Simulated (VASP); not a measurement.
# BaCd2As2 (P-3m1) in VASP: single point with PBEsol

Aim: the single point of BaCd2As2 with PBEsol.

Everything below comes from runs of VASP 6.6.1. Logs are shortened: lines on timing, memory, paths and dates and some standing lists are left out, and cuts for length are marked.

## Step 1: The cell of the first run

The structure is trigonal, space group P-3m1 (No. 164). The conventional cell has a = 4.560 Å, b = 4.560 Å, c = 7.756 Å, α = 90.00°, β = 90.00°, γ = 120.00°. Within 4.6 Å of Ba (site symmetry -3m) lie 6 As at 3.34 Å and 6 Cd at 3.90 Å and 6 Ba at 4.56 Å. Cd (site symmetry 3m) has 4 As at 2.76 to 2.82 Å and 3 Cd at 3.31 Å within 3.6 Å. As (site symmetry 3m) has 4 Cd at 2.76 to 2.82 Å and 3 Ba at 3.34 Å within 3.6 Å.

## Step 2: Single point, PBEsol

POSCAR

```
BaCd2As2
1.0
    4.5604510000      0.0000000000      0.0000000000
   -2.2802250000      3.9494660000      0.0000000000
    0.0000000000      0.0000000000      7.7562880000
Ba Cd As
1 2 2
Direct
    0.0000000000      0.0000000000      0.0000000000
    0.6666666667      0.3333333333      0.3710040000
    0.3333333333      0.6666666667      0.6289960000
    0.6666666667      0.3333333333      0.7351620000
    0.3333333333      0.6666666667      0.2648380000
```

INCAR.step1

```
ALGO = Normal
EDIFF = 1E-6
ENCUT = 400
GGA = PS
GGA_COMPAT = F
ISIF = 2
ISMEAR = 0
LASPH = T
LCHARG = T
LORBIT = 11
LREAL = F
LWAVE = F
NBANDS = 30
NEDOS = 2001
NELM = 120
PREC = Accurate
SIGMA = 0.01
```

KPOINTS.step1

```
k-points
0
Gamma
  6 6 4
```

INCAR.step2

```
ALGO = Normal
EDIFF = 1E-6
ENCUT = 400
GGA = PS
GGA_COMPAT = F
ICHARG = 11
ISIF = 2
ISMEAR = -5
LASPH = T
LCHARG = F
LORBIT = 11
LREAL = F
LWAVE = F
NBANDS = 30
NEDOS = 2001
NELM = 120
PREC = Accurate
SIGMA = 0.01
```

KPOINTS.step2

```
k-points
0
Gamma
  9 9 6
```

Potentials or basis: VASP PAW PBE potentials, release 64 (Ba_sv, Cd, As).

Run with:

```bash
cat potpaw_PBE.64/Ba_sv/POTCAR potpaw_PBE.64/Cd/POTCAR potpaw_PBE.64/As/POTCAR > POTCAR
cp INCAR.step1 INCAR
cp KPOINTS.step1 KPOINTS
mpirun -np 1 vasp_std > vasp.out
cp INCAR.step2 INCAR
cp KPOINTS.step2 KPOINTS
mpirun -np 1 vasp_std > vasp.out
```

OUTCAR:

```text
EDIFF = 1E-6
   ENCUT = 400
   GGA = PS
   ICHARG = 11
   ISIF = 2
   ISMEAR = -5
   LASPH = T
   LORBIT = 11
   LREAL = F
   NELM = 120
   PREC = Accurate

 ion  position               nearest neighbor table
   1  0.000  0.000  0.000-   5 3.34   4 3.34   5 3.34   4 3.34   4 3.34   5 3.34   3 3.90   2 3.90
                             3 3.90   2 3.90   3 3.90   2 3.90
   2  0.667  0.333  0.371-   5 2.76   5 2.76   5 2.76   4 2.82   3 3.31   3 3.31   3 3.31   1 3.90
                             1 3.90   1 3.90
   3  0.333  0.667  0.629-   4 2.76   4 2.76   4 2.76   5 2.82   2 3.31   2 3.31   2 3.31   1 3.90
                             1 3.90   1 3.90
   4  0.667  0.333  0.735-   3 2.76   3 2.76   3 2.76   2 2.82   1 3.34   1 3.34   1 3.34
   5  0.333  0.667  0.265-   2 2.76   2 2.76   2 2.76   3 2.82   1 3.34   1 3.34   1 3.34

  LATTYP: Found a hexagonal cell.
 ALAT       =     4.5604510000
 C/A-ratio  =     1.7007721385

  Lattice vectors:

 A1 = (   4.5604510000,   0.0000000000,   0.0000000000)
 A2 = (  -2.2802250000,   3.9494660000,   0.0000000000)
 A3 = (   0.0000000000,   0.0000000000,   7.7562880000)

Analysis of symmetry for initial positions (statically):
=====================================================================
 Subroutine PRICEL returns:
 Original cell was already a primitive cell.

 Routine SETGRP: Setting up the symmetry group for a
 hexagonal supercell.

 Subroutine GETGRP returns: Found 12 space group operations
 (whereof 12 operations were pure point group operations)
 out of a pool of 24 trial point group operations.

The static configuration has the point symmetry D_3d.

Analysis of symmetry for dynamics (positions and initial velocities):
=====================================================================
 Subroutine PRICEL returns:
 Original cell was already a primitive cell.

 Routine SETGRP: Setting up the symmetry group for a
 hexagonal supercell.

 Subroutine GETGRP returns: Found 12 space group operations
 (whereof 12 operations were pure point group operations)
 out of a pool of 24 trial point group operations.

The dynamic configuration has the point symmetry D_3d.

 Subroutine INISYM returns: Found 12 space group operations
 (whereof 12 operations are pure point group operations),
 and found     1 'primitive' translations

----------------------------------------------------------------------------------------

                                     Primitive cell

[... 104 lines left out ...]
   ISIF   =      2    stress and relaxation
   ISYM   =      2    0-nonsym 1-usesym 2-fastsym
   POTIM  = 0.5000    time-step for ionic-motion
   TEBEG  =    0.0;   TEEND  =   0.0 temperature during run
   PSTRESS=    0.0 pullay stress
   NELECT =      44.0000    total number of electrons
   NUPDOWN=      -1.0000    fix difference up-down
   EMIN   =  10.00;   EMAX   =-10.00  energy-range for DOS
   EFERMI =   0.00;   METHOD = LEGACY
   ISMEAR =    -5;   SIGMA  =   0.01  broadening in eV -4-tet -1-fermi 0-gaus
   EFERMI_NEDOS =   21; number of points for ismear=-14 and -15
   IALGO  =     38    algorithm
   IMIX   =      4    mixing-type and parameters
     AMIX     =   0.40;   BMIX     =  1.00
     AMIX_MAG =   1.60;   BMIX_MAG =  1.00
  volume/ion in A,a.u.               =      27.94       188.55
  Fermi-wavevector in a.u.,A,eV,Ry     =   1.113847  2.104866 16.880150  1.240656
  Thomas-Fermi vector in A             =   2.250436
   LORBIT       =     11    0 simple, 1 ext, 2 COOP (PROOUT), +10 PAW based schemes
   GGA     = PS    functional components
   LHFCALC =     F    Hartree Fock is set to
   AEXX    =    0.0000 exact exchange contribution
   IVDW    =     0    specifies the selected vdW correction
   LEPSILON=     F    determine dielectric tensor
   LRPA    =     F    only Hartree local field effects (RPA)
 non-spin polarized calculation
 Fermi weights with tetrahedron method with Bloechl corrections
  energy-cutoff  :      400.00
  volume of cell :      139.70
 maximum number of plane-waves:      2575
 NGX is ok and might be reduce to    30

 number of electron      44.0000014 magnetization

 Free energy of the ion-electron system (eV)
  ---------------------------------------------------
  ext. energy  EPLUGINS =         0.00000000
  ---------------------------------------------------
  free energy    TOTEN  =       -17.85820714 eV

  energy without entropy =      -17.85820714  energy(sigma->0) =      -17.85820714

 E-fermi :   2.5655     XC(G=0):  -9.5685

 val. band max:        2.5547014058   @ k =   0.0000   0.0000   0.0000
 cond. band min:       2.6420761483   @ k =   0.0000   0.0000   0.0000
 fundamental gap:      0.0873747424
 Fermi energy:         2.5655463542

 k-point     1 :       0.0000    0.0000    0.0000
  band No.  band energies     occupation
      1     -25.1822      2.00000
      2     -10.7253      2.00000
      3     -10.2805      2.00000
      4     -10.2805      2.00000
      5      -8.4174      2.00000
      6      -7.7400      2.00000
[... 781 lines left out ...]
     29       7.0803      0.00000
     30       7.3836      0.00000

 [... further k-points ...]
[... 5 lines left out ...]
  --------------------------------------------------------------------------------------
  -------------------------------------------------------------------------------------
  Total       -1.7159901     -1.7159897     -1.8459440     -0.0000002      0.0000000      0.0000000
  in kB      -19.6800070    -19.6800028    -21.1703972     -0.0000025      0.0000000      0.0000000
  external PRESSURE =     -20.1768023 kB  Pullay stress =       0.0000000 kB

 VOLUME and BASIS-vectors are now :
 -----------------------------------------------------------------------------
  energy-cutoff  :      400.00
  volume of cell :      139.70
      direct lattice vectors                 reciprocal lattice vectors
     4.560451000  0.000000000  0.000000000     0.219276558  0.126599366  0.000000000
    -2.280225000  3.949466000  0.000000000     0.000000000  0.253198787  0.000000000
     0.000000000  0.000000000  7.756288000     0.000000000  0.000000000  0.128927652

 POSITION                                       TOTAL-FORCE (eV/Angst)
 -----------------------------------------------------------------------------------
      0.00000      0.00000      0.00000        -0.000000      0.000000      0.000000
      2.28023      1.31649      2.87761         0.000000     -0.000000     -0.010871
      0.00000      2.63298      4.87867        -0.000000      0.000000      0.010871
      2.28023      1.31649      5.70213        -0.000000      0.000000      0.002571
      0.00000      2.63298      2.05416        -0.000000     -0.000000     -0.002571
 -----------------------------------------------------------------------------------
    total drift:                               -0.000000      0.000000     -0.000000

  FREE ENERGIE OF THE ION-ELECTRON SYSTEM (eV)
  ---------------------------------------------------
  free  energy   TOTEN  =       -17.8582071420 eV

  energy  without entropy=      -17.8582071420  energy(sigma->0) =      -17.85820714

 total charge

# of ion       s       p       d       tot
------------------------------------------
    1        2.009   5.583   0.322   7.914
    2        0.469   0.311   9.513  10.293
    3        0.469   0.311   9.513  10.293
    4        1.225   1.524   0.015   2.764
    5        1.225   1.524   0.015   2.764
--------------------------------------------------
tot          5.397   9.253  19.377  34.027
```

OSZICAR.step1:

```text
N       E                     dE             d eps       ncg     rms          rms(c)
DAV:   1     0.244775199915E+03    0.24478E+03   -0.17539E+04  1440   0.107E+03
DAV:   2    -0.468109711043E+01   -0.24946E+03   -0.24068E+03  1628   0.281E+02
DAV:   3    -0.190310076716E+02   -0.14350E+02   -0.14237E+02  1830   0.678E+01
DAV:   4    -0.193124071421E+02   -0.28140E+00   -0.28113E+00  1994   0.716E+00
DAV:   5    -0.193176564120E+02   -0.52493E-02   -0.52489E-02  1838   0.777E-01    0.724E+00
DAV:   6    -0.178984180011E+02    0.14192E+01   -0.39023E+00  1656   0.146E+01    0.612E+00
DAV:   7    -0.178509316716E+02    0.47486E-01   -0.77401E-01  1656   0.372E+00    0.337E+00
DAV:   8    -0.178438006340E+02    0.71310E-02   -0.62754E-02  1690   0.215E+00    0.466E-01
DAV:   9    -0.178422334300E+02    0.15672E-02   -0.11440E-02  1692   0.931E-01    0.117E-01
DAV:  10    -0.178423594015E+02   -0.12597E-03   -0.11861E-03  1638   0.185E-01    0.649E-02
DAV:  11    -0.178424076858E+02   -0.48284E-04   -0.17435E-04  1868   0.714E-02    0.244E-02
DAV:  12    -0.178424313504E+02   -0.23665E-04   -0.34798E-05  1566   0.298E-02    0.117E-02
DAV:  13    -0.178424318982E+02   -0.54776E-06   -0.37514E-06  1368   0.973E-03
   1 F= -.17842432E+02 E0= -.17842432E+02  d E =-.822204E-12
```

Wall time 3 min (1 thread of Intel Xeon 8481C, shared host); peak memory 0.32 GiB.

Results:

```
Valence electrons inside the program's atomic spheres : Ba 7.91; Cd 10.29; As 2.76
```

Caveat: the PAW data sets were made with another functional, which shifts forces and pressure a little; spin-orbit coupling is left out, which moves the levels of the heavy elements.
